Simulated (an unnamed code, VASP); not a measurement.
# PtSeS: VASP beside the unnamed code

Aim: how closely do two programs agree when they are given the same cell, functional and k mesh? Of the first pair: The structure shown is the start of the unnamed-code relaxation below; VASP solves that cell, so the two are compared at the walk's first step.

Calculated with the unnamed code; plane waves, with VASP 6.6.1 beside it; LDA.

## 1. Starting point

The cell holds 3 atoms: 1 Pt, 1 Se and 1 S. Its edges and angles: a = 3.590 Å, b = 3.590 Å, c = 28.680 Å, α = 90.0°, β = 90.0°, γ = 120.0°. As first built, before any earlier steps moved the atoms or strained the cell (in the runner's words): the Se of the upper face replaced by S in a single layer of PtSe2. Vacuum lies along c. The height across the vacuum is the one that the program set for its solve, not the one typed.

## 2. The unnamed code: relaxation, LDA

The unnamed code runs on its default PAW (the set named soft_2) files.

The two programs are compared at the cell with which this relaxation starts, whose forces are those of its first step.

Input file input.yaml:

```yaml
crystal:
  lattice:
    - [3.59029255, 0.0, 0.0]
    - [-1.79514628, 3.10928455, 0.0]
    - [0.0, 0.0, 18.531]
  atoms:
    - { symbol: Pt, position: [0.33333333, 0.66666667, 0.5] }
    - { symbol: Se, position: [0.66666667, 0.33333333, 0.43416097] }
    - { symbol: S, position: [0.0, 0.0, 0.56583903] }
  periodic: [true, true, false]
kpoints:
  mp_grid: { grid: [7, 7, 1] }
scf:
  occupations: { method: fermi_dirac, width: 0.05 }
hamiltonian:
  xc: lda
output:
  forces: true
  stress: true
  write_density: true
  write_potential: true
  elf: true
  volumetric_format: npy
relax:
  f_tol: 0.02
  max_steps: 50
  cell: {}
```

The run is started by

```
$ dft run input.yaml --threads 1 --pin off --max-ram 4096MiB --backend cpu --events-out ev --progress --plain --runs-dir out
```

Numbers of over 12 decimals in the logs are rounded to 6 here.

What it wrote:

```text
Warning: crystal.periodic: the lattice vector that does not repeat stood 0.000° off the slab's normal, 18.531 Å along it as the deck builds it. The run solves the slab on a vector along the normal, 28.680 Å long, with every atom where it was (on the deck's vector they left 16.09 Å outside them, and the widest stretch free of ions among them is 1.22 Å). A fractional position that the run reports is one of the run's ce [...]
crystal.periodic: the lattice vector that does not repeat stood 0.000° off the slab's normal, 18.531 Å along it as the deck builds it. The run solves the slab on a vector along the normal, 28.680 Å long, with every atom where it was (on the deck's vector they left 16.09 Å outside them, and the widest stretch free of ions among them is 1.22 Å). A fractional position that the run reports is one of the run's cell, which [...]
Engine: dft, aarch64-unknown-linux-gnu
Pseudopotentials: kind: paw
Pseudopotential: Pt, paw, valence charge 18, recommended cutoff 420 eV (normal), Pt.paw
Pseudopotential: Se, paw, valence charge 16, recommended cutoff 420 eV (normal), Se.paw
Pseudopotential: S, paw, valence charge 6, recommended cutoff 420 eV (normal), S.paw
Functional definition: SPW92
  exchange = slater_x
  correlation = pw_c
Crystal: 3 atoms, lattice volume = 320.165 Å³
Basis set: ecut = 420 eV, 6173 PW (Γ)
Bands: 24, of which v1, the nominal top of the filled ones, is band 20 counted from 1 (19 counted from 0)
Symmetry: 6 space group operations
Space group: P3m1 (ITA 156), of the structure as read, at distance tolerance 6.8e-5 Å
k-points: 8 of 49 (time reversal used)
Non-local potential: Pt, projectors of the file, l = 0: 3, l = 1: 2, l = 2: 2, l = 3: 1
Non-local potential: Se, projectors of the file, l = 0: 2, l = 1: 2, l = 2: 3, l = 3: 1
Non-local potential: S, projectors of the file, l = 0: 2, l = 1: 2, l = 2: 2
PAW form: soft (Blöchl's): semilocal exchange-correlation on the pseudo side does not see the compensation charge
PAW frozen core: Pt, regenerated for the run's functional, and the local potential with it (the file was generated under x = pbe(κ = 0.804, μ = 0.219515), c = pbe(β = 0.066725))
PAW frozen core: Se, regenerated for the run's functional, and the local potential with it (the file was generated under x = pbe(κ = 0.804, μ = 0.219515), c = pbe(β = 0.066725))
PAW frozen core: S, regenerated for the run's functional, and the local potential with it (the file was generated under x = pbe(κ = 0.804, μ = 0.219515), c = pbe(β = 0.066725))
PAW one-centre angular grid: Pt, 590 points (default); XC on 64 Gauss nodes
PAW one-centre angular grid: Se, 590 points (default); XC on 64 Gauss nodes
PAW one-centre angular grid: S, 110 points (default); XC on 64 Gauss nodes
[...]
preconditioner: auto → none  [insulator: Δε(μ)=1.624 eV  Ē_g=9.206 eV  σ=0.050 eV  W_gap=1.00  n_scr=16 (ndim 8)  ℏωp=9.7 eV  f_vac=0.784  D(μ)=0.00/eV (n_scr^D=0)  ε∞_Penn≈2.1]
SCF iter   2: F=—  HF=-18498.785198 eV  |F-HF|=—  |Δ(HF+E_count)|=   1.74e-5  Δρ=2.29e-4  dr2=2.61e-4  ethr=3.89e-7  ⟨swp⟩=2.5  Hψ=310  notcnv=0
SCF iter   3: F=—  HF=-18498.785369 eV  |F-HF|=—  |Δ(HF+E_count)|=   1.70e-4  Δρ=2.83e-4  dr2=2.34e-3  ethr=3.89e-7  ⟨swp⟩=2.9  Hψ=317  notcnv=0  recentre
SCF iter   4: F=—  HF=-18498.785175 eV  |F-HF|=—  |Δ(HF+E_count)|=   1.94e-4  Δρ=5.68e-5  dr2=3.15e-6  ethr=3.89e-7  ⟨swp⟩=2.9  Hψ=307  notcnv=0
SCF iter   5: F=—  HF=-18498.785175 eV  |F-HF|=—  |Δ(HF+E_count)|=   3.14e-7  Δρ=2.12e-5  dr2=1.81e-6  ethr=7.87e-9  ⟨swp⟩=3.5  Hψ=432  notcnv=0
SCF iter   6: F=-18498.785175 eV  HF=-18498.785175 eV  |F-HF|=5.18e-8  |Δ(HF+E_count)|=   3.43e-7  Δρ=7.41e-6  dr2=8.20e-8  ethr=7.50e-10  ⟨swp⟩=13.4  Hψ=1980  notcnv=0
SCF 4 converged in 6 iterations: F = -18498.785175 eV  dr2 = 8.20e-8
relax step   4: F+E_penalty+E_count = -18498.78517471 eV  Δ(F+E_penalty+E_count) = -7.225e-4 eV  max|allowed force component| = 6.973e-3 eV/Å  Δτ_max = 0.0075 Å  P = +0.004 N/m  Ω = 320.092 Å³  energy of the carried Pulay correction = +2.853e-6 eV  fix = [c, alpha, beta]  reactions: c +0.000 N/m  (6 SCF iters, dr2 threshold 3.00e-7 eV, accepted)
Initial wavefunctions: pseudopotential atomic-orbital guess (no wavefunctions were taken with the density)
iter 1 solved again at ethr=4.82e-7 eV; its pass at ethr=3.10e-3 eV (dr2=1.93e-4 eV) is discarded
SCF iter   1: F=—  HF=-18498.785045 eV  |F-HF|=—  |Δ(HF+E_count)|=         —  Δρ=7.83e-6  dr2=9.08e-8  ethr=4.82e-7  ⟨swp⟩=5.8  Hψ=2228  notcnv=0
eigensolver tolerance schedule: the retry pair's looser diagonalisation over-reported the residual by 2121.21 of it (diagonalisation noise at 0.49 of the residual, at the tolerance the schedule requests for it); recorded, not acted on — ethr = c·dr2/N_el stays at c = 1.0e-1
SCF iter   2: F=—  HF=-18498.785172 eV  |F-HF|=—  |Δ(HF+E_count)|=   1.28e-4  Δρ=5.15e-6  dr2=5.92e-7  ethr=2.27e-10  ⟨swp⟩=5.0  Hψ=651  notcnv=0
SCF iter   3: F=—  HF=-18498.785172 eV  |F-HF|=—  |Δ(HF+E_count)|=   9.34e-9  Δρ=5.20e-6  dr2=7.10e-7  ethr=2.27e-10  ⟨swp⟩=3.4  Hψ=363  notcnv=0
SCF iter   4: F=—  HF=-18498.785172 eV  |F-HF|=—  |Δ(HF+E_count)|=   5.30e-8  Δρ=2.09e-6  dr2=7.34e-8  ethr=2.27e-10  ⟨swp⟩=2.5  Hψ=243  notcnv=0
SCF iter   5: F=—  HF=-18498.785172 eV  |F-HF|=—  |Δ(HF+E_count)|=   5.53e-9  Δρ=6.53e-7  dr2=4.14e-9  ethr=1.83e-10  ⟨swp⟩=1.6  Hψ=233  notcnv=0
SCF iter   6: F=—  HF=-18498.785172 eV  |F-HF|=—  |Δ(HF+E_count)|=  1.09e-10  Δρ=2.03e-7  dr2=1.31e-10  ethr=1.03e-11  ⟨swp⟩=3.0  Hψ=337  notcnv=0
SCF iter   7: F=-18498.785172 eV  HF=-18498.785172 eV  |F-HF|=1.09e-11  |Δ(HF+E_count)|=  3.64e-12  Δρ=8.94e-8  dr2=8.32e-12  ethr=1.00e-12  ⟨swp⟩=12.4  Hψ=1572  notcnv=0
SCF 5 converged in 7 iterations: F = -18498.785172 eV  dr2 = 8.32e-12
relax step   5: F+E_penalty+E_count = -18498.78517228 eV  Δ(F+E_penalty+E_count) = +2.431e-6 eV  max|allowed force component| = 7.167e-3 eV/Å  Δτ_max = 0.0000 Å  P = +0.003 N/m  Ω = 320.092 Å³  fix = [c, alpha, beta]  reactions: c +0.000 N/m  stress off target by 3.07e-3 N/m on what of the cell is left free  SCF on the basis re-selected at this cell (its energy is not comparable with the rows above)  (7 SCF iters)
basis re-selected at this cell: Δ(F+E_penalty+E_count) = +2.431e-6 eV, ΔP = -0.001 N/m vs the last step (what re-selecting the basis moved, of the pressure what is left beyond the Pulay correction that the steps carried, after the strain that the cell walked since its last selection, with what the two solves' SCF thresholds leave and, on support functions, any second-order correction that the steps lacked; it is no m [...]
WARN: The output density's exchange-correlation potential varies sharply where the density is thin. Do not read a vacuum level from v_tot or v_xc, or from such a field of the output density. On a cell that repeats whose density bears no net charge and no dipole along the vacuum's axis use v_es (v_loc + v_h of the components); under efield.dipole_correction with no amplitude use v_es + v_field, which holds any externa [...]
SCF converged after 7 iterations
Free energy (F): -18498.785172 eV
Harris-Foulkes:  -18498.785172 eV  (|F-HF|=1.09e-11)
Internal energy: -18498.785172 eV  (E = F + TS)
E sigma→0 (E₀):  -18498.785172 eV
Entropy (-TS):   -0.000000 eV (-0.000 meV/atom)
Fermi energy:    -5.345513 eV
--- Per-component energies (eV) ---
  E_band       = -1345.370080
  E_kinetic    = 865.230514
  E_local      = -82470.141156  (includes V_loc(G=0)·N_el)
  E_nonlocal   = -353.210863
  E_hartree    = 40594.926785
  E_xc         = -460.505955
  E_vxc        = -489.336734  (∫ρ·V_xc dr)
  E_paw        = -11573.644290  (= ΣΔE_a)
  E_vpaw       = -87.764881  (= ΣTr[D̂ρ^β])
  E_aug_tail   = -0.000434  (compensation charges beyond the density's cutoff)
  E_ewald      = 34895.725798
  E_core_change = 2.834429  (= ΣΔE_core)
  E_smearing   = -0.000000  (= −TS)
  E_closure    = -0.000000  (closes the sum)
  Σ components = -18498.785172   (vs F -18498.785172, Δ=0.00e0)
--- Forces (eV/Å), atoms counted from 1 ---
  atom   1  Pt    -0.00000000    -0.00000000    -0.00684173
  atom   2  Se    -0.00000000     0.00000000     0.00355663
  atom   3  S      0.00000000    -0.00000000     0.00425966
  max |Σ_I F_I| component: 9.75e-4 eV/Å
--- 2D stress c σ (N/m, compression-positive) ---
        0.003065      -0.000000       0.000000
       -0.000000       0.003065       0.000000
        0.000000       0.000000       0.000000
  P = ½ c Tr σ = 0.0031 N/m
--- Band table (eV; the first three rows and the last of 8) ---
  k-point 0: bands = [... 16 lower, -7.4133, -6.8218, -6.3161, -6.3161, -2.9435, -2.9435, -1.3463, -0.6057]
  k-point 1: bands = [... 16 lower, -7.9915, -6.6923, -6.2989, -6.1825, -4.1156, -3.2549, -0.7780, 0.0067]
  k-point 2: bands = [... 16 lower, -8.5074, -7.0980, -6.7773, -6.4936, -4.5133, -3.4163, -0.6485, 0.3176]
  k-point 7: bands = [... 16 lower, -8.8332, -8.3828, -7.4501, -6.7546, -4.5327, -3.8188, 0.2477, 1.5191]
  the weakly bound empty levels are not read free of the cell's end (no_gap_told)
--- Relaxed structure (4 steps of the walk, 4 accepted, 1 SCFs on fresh bases) ---
  F+E_penalty+E_count = -18498.78517228 eV   max|allowed force component| = 7.167e-3 eV/Å   (the final SCF, on the basis selected at the relaxed cell)
  cell:  # Å, volume = 320.0917 Å³
    - [3.589884, 2.8864228111089084e-9, 0]
    - [-1.794942, 3.108931, 0]
    - [0, 0, 28.680252]
  atoms:
    - { symbol: Pt, position: [0.333333, 0.666667, 0.324643] }
    - { symbol: Se, position: [0.666667, 0.333333, 0.278516] }
    - { symbol: S, position: [0, 0, 0.366028] }
```

Elapsed: 32 s, on 1 thread of Arm Neoverse V2, shared host.

Reading the cycles: dr2 is the Hartree energy of the density residual (eV), the measure of convergence; HF is the Harris–Foulkes estimate of the energy, which meets the free energy F at convergence.

## 3. VASP: single point, LDA, start cell, pair 1

The same cell, functional (in two slightly different forms), mesh and smearing now go to VASP, with its own data sets.

Lines of VASP's logs that name or quote its potential files are left out.

Input file INCAR:

```
SYSTEM = PtSeS
PREC = Accurate
ENCUT = 400
EDIFF = 1E-06
NELM = 120
ISMEAR = -1
SIGMA = 0.05
LREAL = .FALSE.
ALGO = Normal
GGA = CA
NBANDS = 17
LASPH = .TRUE.
LORBIT = 11
LWAVE = .FALSE.
LCHARG = .FALSE.
ISIF = 2
LDIPOL = .TRUE.
IDIPOL = 3
DIPOL = 0.5 0.5 0.323
LVHAR = .TRUE.
GGA_COMPAT = .FALSE.
EFERMI = MIDGAP
NELMDL = -8
```

Input file POSCAR:

```
PtSeS
1.0
    3.5902930000      0.0000000000      0.0000000000
   -1.7951460000      3.1092850000      0.0000000000
    0.0000000000      0.0000000000     28.6802520000
Pt Se S
1 1 1
Direct
    0.3333331333      0.6666664523      0.3230620149
    0.6666664274      0.3333332261      0.2805218378
    0.0000000000      0.0000000000      0.3656021921
```

Input file KPOINTS:

```
Automatic mesh
0
Gamma
7 7 1
0 0 0
```

Potentials, in the order of the species: Pt, Se and S (LDA family, release 64).

The run is started by

```
$ mpirun -np 1 vasp_std
```

What it wrote:

```text
[banner, memory and clock lines left out]
running    1 mpi-ranks, on    1 nodes
 distrk:  each k-point on    1 cores,    1 groups
 distr:  one band on    1 cores,    1 groups

 POSCAR found type information on POSCAR PtSeS
 POSCAR found :  3 types and       3 ions
 LDA part: xc-table for (Slater(with rela. corr.)+CA(PZ))
 , standard interpolation
 POSCAR, INCAR and KPOINTS ok, starting setup
 FFT: planning ... GRIDC
 FFT: planning ... GRID_SOFT
 FFT: planning ... GRID
 WAVECAR not read
 entering main loop
       N       E                     dE             d eps       ncg     rms          rms(c)
DAV:   1     0.164231626349E+03    0.16423E+03   -0.62807E+03   272   0.747E+02
DAV:   2     0.273107065901E+00   -0.16396E+03   -0.15477E+03   436   0.161E+02
DAV:   3    -0.180955193184E+02   -0.18369E+02   -0.17813E+02   337   0.666E+01
DAV:   4    -0.184603921952E+02   -0.36487E+00   -0.36427E+00   371   0.103E+01
DAV:   5    -0.184660307889E+02   -0.56386E-02   -0.56369E-02   381   0.132E+00
DAV:   6    -0.184662444812E+02   -0.21369E-03   -0.21368E-03   414   0.250E-01
DAV:   7    -0.184662516055E+02   -0.71243E-05   -0.71244E-05   398   0.402E-02
DAV:   8    -0.184662520476E+02   -0.44213E-06   -0.44229E-06   381   0.933E-03    0.168E+01
DAV:   9    -0.175016764461E+02    0.96458E+00   -0.58248E+00   378   0.225E+01    0.922E+00
DAV:  10    -0.173938555155E+02    0.10782E+00   -0.20428E+00   343   0.132E+01    0.397E+00
DAV:  11    -0.172849289057E+02    0.10893E+00   -0.27927E-01   363   0.506E+00    0.776E-01
DAV:  12    -0.172833082307E+02    0.16207E-02   -0.45765E-02   355   0.161E+00    0.278E-01
DAV:  13    -0.172831126861E+02    0.19554E-03   -0.40642E-03   389   0.402E-01    0.188E-01
DAV:  14    -0.172831201674E+02   -0.74813E-05   -0.51147E-04   371   0.192E-01    0.930E-02
DAV:  15    -0.172831620732E+02   -0.41906E-04   -0.97428E-05   380   0.635E-02    0.175E-02
DAV:  16    -0.172831794382E+02   -0.17365E-04   -0.11122E-05   379   0.202E-02    0.790E-03
DAV:  17    -0.172832003870E+02   -0.20949E-04   -0.37265E-06   280   0.971E-03    0.462E-03
DAV:  18    -0.172832135446E+02   -0.13158E-04   -0.22181E-06   308   0.982E-03    0.149E-03
DAV:  19    -0.172832217761E+02   -0.82316E-05   -0.43325E-07   284   0.302E-03    0.902E-04
DAV:  20    -0.172832317620E+02   -0.99859E-05   -0.79837E-07   269   0.246E-03    0.642E-04
DAV:  21    -0.172832366743E+02   -0.49123E-05   -0.43526E-07   267   0.177E-03    0.654E-04
DAV:  22    -0.172832386503E+02   -0.19760E-05   -0.12030E-07   300   0.943E-04    0.333E-04
DAV:  23    -0.172832393549E+02   -0.70458E-06   -0.12783E-08   316   0.393E-04
   1 F= -.17283239E+02 E0= -.17283239E+02  d E =-.173371E-07
```

(Continued in part 2 of 2.)

[Lines on the potential files, build, host, timing and source positions are cut from VASP's logs without a mark.]

[Logs are printed without paths, hosts, clocks, repeated set-up lines and the standing remarks that a program may print on its own settings, such as how far it seeks lower states.]

[Hosts, paths, dates, database ids (printed as entryN), source tags and the programs' standing remarks are cut or masked in the printed files.]

[VASP runs that did not converge can be left out without a line of their own.]
